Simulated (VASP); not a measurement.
# Sn2HBr3 (P3m1) in VASP: a series of runs, part 2 of 2

VASP 6.6.1. The steps go on from the part before.

### 3 Single point, PBE

This run uses another cell than the first one, of 31.28 Å³/atom.

The input, INCAR:

```
ALGO     = Normal         # electronic algorithm
EDIFF    = 1E-6           # SCF threshold, eV
ENCUT    = 500            # plane-wave cutoff, eV
GGA      = PE             # functional
GGA_COMPAT= F            
ISIF     = 2              # what is computed and relaxed
ISMEAR   = 0              # smearing method
LASPH    = T              # aspherical terms in the spheres
LCHARG   = T              # write CHGCAR
LELF     = T              # ELF
LREAL    = F              # projectors in reciprocal space
LVHAR    = T            
LWAVE    = F              # write WAVECAR
NBANDS   = 34             # bands
NELM     = 120            # most SCF steps
PREC     = Accurate       # precision mode
SIGMA    = 0.15           # smearing width, eV
```

The input, KPOINTS:

```
k-points
0
Gamma
  3 3 1
```

The input, POSCAR:

```
Sn2HBr3
1.0
    4.0622822713      0.0000000000      0.0000000000
   -2.0311411357      3.5180396443      0.0000000000
    0.0000000000      0.0000000000     13.1336639427
Sn H Br
2 1 3
Direct
    0.0000000000      0.0000000000      1.0167741981
    0.6666666667      0.3333333333      0.3898902979
    0.3333333333      0.6666666667      0.7100350428
    0.0000000000      0.0000000000      0.2230761554
    0.6666666667      0.3333333333      0.5880278939
    0.3333333333      0.6666666667      0.8221963819
```

Potentials or basis: VASP PAW PBE potentials, release 64 (Sn_d, H, Br).

The run is started by

```bash
> cat potpaw_PBE.64/Sn_d/POTCAR potpaw_PBE.64/H/POTCAR potpaw_PBE.64/Br/POTCAR > POTCAR
> mpirun -np 1 vasp_std > vasp.out
```

OUTCAR:

```text
EDIFF = 1E-6
   ENCUT = 500
   GGA = PE
   ISIF = 2
   ISMEAR = 0
   LASPH = T
   LREAL = F
   NELM = 120
   PREC = Accurate

 ion  position               nearest neighbor table
   1  0.000  0.000  0.017-   4 2.71
   2  0.667  0.333  0.390-   5 2.60   4 3.21   4 3.21   4 3.21
   3  0.333  0.667  0.710-   6 1.47
   4  0.000  0.000  0.223-   1 2.71   2 3.21   2 3.21   2 3.21
   5  0.667  0.333  0.588-   2 2.60
   6  0.333  0.667  0.822-   3 1.47

  LATTYP: Found a hexagonal cell.
 ALAT       =     4.0622822713
 C/A-ratio  =     3.2330751695

  Lattice vectors:

 A1 = (   4.0622822713,   0.0000000000,   0.0000000000)
 A2 = (  -2.0311411357,   3.5180396443,   0.0000000000)
 A3 = (   0.0000000000,   0.0000000000,  13.1336639427)

Analysis of symmetry for initial positions (statically):
=====================================================================
 Subroutine PRICEL returns:
 Original cell was already a primitive cell.

[... 155 lines left out ...]

 E-fermi :   2.3916     XC(G=0):  -8.1163

 val. band max:        2.1203650017   @ k =   0.3333  -0.0000   0.0000
 cond. band min:       2.4015292957   @ k =   0.3333   0.3333   0.0000
 fundamental gap:      0.2811642940
 Fermi energy:         2.3915812951

 k-point     1 :       0.0000    0.0000    0.0000
  band No.  band energies     occupation
      1     -19.4891      2.00000
      2     -19.4891      2.00000
      3     -19.4627      2.00000
      4     -19.4241      2.00000
      5     -19.4241      2.00000
      6     -19.1899      2.00000
[... 100 lines left out ...]
     33       9.3335      0.00000
     34       9.4368      0.00000

------------------------ aborting loop because EDIFF is reached ----------------------------------------

  FORCE on cell =-STRESS in cart. coord.  units (eV):
  Direction    XX          YY          ZZ          XY          YZ          ZX
  --------------------------------------------------------------------------------------
  -------------------------------------------------------------------------------------
  Total        0.0233741      0.0233741      0.3567505     -0.0000000      0.0000000     -0.0000000
  in kB        0.1995211      0.1995211      3.0452182     -0.0000000      0.0000000     -0.0000000
  external PRESSURE =       1.1480868 kB  Pullay stress =       0.0000000 kB

 VOLUME and BASIS-vectors are now :
 -----------------------------------------------------------------------------
  energy-cutoff  :      500.00
  volume of cell :      187.70
      direct lattice vectors                 reciprocal lattice vectors
     4.062282271  0.000000000  0.000000000     0.246167039  0.142124606  0.000000000
    -2.031141136  3.518039644  0.000000000     0.000000000  0.284249213  0.000000000
     0.000000000  0.000000000 13.133663943     0.000000000  0.000000000  0.076140215

 POSITION                                       TOTAL-FORCE (eV/Angst)
 -----------------------------------------------------------------------------------
      0.00000      0.00000      0.22031        -0.000000     -0.000000     -0.017470
      2.03114      1.17268      5.12069        -0.000000      0.000000     -0.001102
     -0.00000      2.34536      9.32536        -0.000000     -0.000000     -0.038645
      0.00000      0.00000      2.92981        -0.000000     -0.000000     -0.032557
      2.03114      1.17268      7.72296         0.000000     -0.000000      0.041951
     -0.00000      2.34536     10.79845         0.000000     -0.000000      0.047823
 -----------------------------------------------------------------------------------
    total drift:                                0.000000      0.000001      0.000976

  FREE ENERGIE OF THE ION-ELECTRON SYSTEM (eV)
  ---------------------------------------------------
  free  energy   TOTEN  =       -16.6572795503 eV

  energy  without entropy=      -16.6302174015  energy(sigma->0) =      -16.64374848
```

stdout:

```text
POSCAR found type information on POSCAR SnH Br
 POSCAR found :  3 types and       6 ions
 scaLAPACK will be used
 LDA part: xc-table for (Slater+PW92), standard interpolation
 POSCAR, INCAR and KPOINTS ok, starting setup
 FFT: planning ... GRIDC
 FFT: planning ... GRID_SOFT
 FFT: planning ... GRID
 WAVECAR not read
 entering main loop
```

Wall time 71 s (1 thread of Intel Xeon (Emerald Rapids), shared host); peak memory 0.27 GiB.

Results:

- Free energy: -16.6573 eV
- Pressure: 0.1 GPa
- Largest force: 0.048 eV/Å
- Band gap on the k mesh: zero (bands 25 and 26 overlap by 1.36 eV)

Forces on the atoms (eV/Å):
```
Sn   0.000  0.000 -0.017
Sn   0.000  0.000 -0.001
H    0.000  0.000 -0.039
Br   0.000  0.000 -0.033
Br   0.000  0.000  0.042
Br   0.000  0.000  0.048
```

Levels at points of the mesh, in eV from the Fermi level:
| k point | band 22 | band 23 | band 24 | band 25 | band 26 | band 27 | band 28 | band 29 |
| --- | --- | --- | --- | --- | --- | --- | --- | --- |
| (0.00, 0.00, 0.00) | -1.99 | -1.69 | -1.69 | 1.37 | 2.97 | 3.15 | 3.15 | 3.63 |

Caveat: the k points lie up to 0.60 Å⁻¹ apart, too coarse for converged energies and pressures of a metal; spin-orbit coupling is left out, which moves the levels of the heavy elements.

### 4 Single point, PBE

This run uses another cell than the first one, of 30.45 Å³/atom.

The input, INCAR:

```
ALGO = Normal ; EDIFF = 1E-6
ENCUT = 500 ; GGA = PE
GGA_COMPAT = F ; ISIF = 2
ISMEAR = 0 ; LASPH = T
LCHARG = F ; LREAL = F
LWAVE = F ; NBANDS = 34
NELM = 120 ; PREC = Accurate
SIGMA = 0.15
```

The input, KPOINTS:

```
k-points
0
Gamma
  3 3 2
```

The input, POSCAR:

```
Sn2HBr3
1.0
    4.1502434516      0.0000000000      0.0000000000
   -2.0751217258      3.5942162609      0.0000000000
    0.0000000000      0.0000000000     12.2461678685
Sn H Br
2 1 3
Direct
    0.0000000000      0.0000000000      0.4359316779
    0.0000000000      0.0000000000      0.0132012877
    0.3333333333      0.6666666667      0.0609804109
    0.3333333333      0.6666666667      0.5786904944
    0.6666666667      0.3333333333      0.2866710787
    0.6666666667      0.3333333333      0.8745250505
```

The run is started by

```bash
> cat potpaw_PBE.64/Sn_d/POTCAR potpaw_PBE.64/H/POTCAR potpaw_PBE.64/Br/POTCAR > POTCAR
> mpirun -np 1 vasp_std > vasp.out
```

Run time: 52 s. Hardware: 1 thread of Intel Xeon 8481C, shared host; peak memory 0.27 GiB.

The run converged. Its results:

```
Free energy            : -18.5493 eV
Pressure               : 0.1 GPa
Largest force          : 0.078 eV/Å
Band gap on the k mesh : 0.59 eV
```

Forces on the atoms (eV/Å):
```
Sn   0.000  0.000 -0.052
Sn   0.000  0.000  0.078
H    0.000  0.000 -0.043
Br   0.000  0.000  0.035
Br   0.000  0.000  0.029
Br   0.000  0.000 -0.048
```

Stress tensor (GPa, compression positive):
```
0.03 0.00 0.00
0.00 0.03 0.00
0.00 0.00 0.33
```

Levels at points of the mesh, in eV from the valence-band top:
| k point | band 21 | band 22 | band 23 | band 24 | band 25 | band 26 | band 27 | band 28 | band 29 | band 30 |
| --- | --- | --- | --- | --- | --- | --- | --- | --- | --- | --- |
| (0.00, 0.00, 0.00) | -3.25 | -2.99 | -2.99 | -1.98 | -0.13 | 0.64 | 1.99 | 2.04 | 2.04 | 2.72 |
| (0.00, 0.00, 0.50) | -2.99 | -2.99 | -2.83 | -2.31 | 0.00 | 0.59 | 1.98 | 2.04 | 2.04 | 2.72 |

Caveat: the k points lie up to 0.58 Å⁻¹ apart; semilocal functionals underestimate gaps, and a narrow one can read as zero; spin-orbit coupling is left out, which moves the levels of the heavy elements; this functional lacks dispersion, which binds layers or chains, so the pressure and a relaxed spacing across them are unreliable.

### 5 Summary

```csv
cell,k mesh,gap on the mesh (eV),pressure (GPa),largest force (eV/Å)
"a = 3.981, b = 3.981, c = 13.988 Å, angles 90.0, 90.0, 120.0°, 6 atoms, atomic positions A",4 × 4 × 1,0.72,0.1,0.04
"a = 4.062, b = 4.062, c = 13.134 Å, angles 90.0, 90.0, 120.0°, 6 atoms, atomic positions B",3 × 3 × 1,none,0.1,0.05
"a = 4.150, b = 4.150, c = 12.246 Å, angles 90.0, 90.0, 120.0°, 6 atoms, atomic positions C",3 × 3 × 2,0.59,0.1,0.08
```

Alike in all rows: task single point; level PBE; potentials or basis VASP PAW PBE potentials, release 64 (Sn_d, H, Br); no spin polarisation; cutoff (eV) 500; smearing gaussian 0.15 eV.

Caveats: all runs use coarse meshes; spin-orbit coupling is left out, which moves the levels of the heavy elements; semilocal functionals underestimate gaps, and a narrow one can read as zero (at least some runs); this functional lacks dispersion, which binds layers or chains, so the pressure and a relaxed spacing across them are unreliable (at least some runs).

Absolute energies hang on the potentials; compare differences alone.

The gap in the log of VASP goes by the Fermi energy; the results here count the filled bands.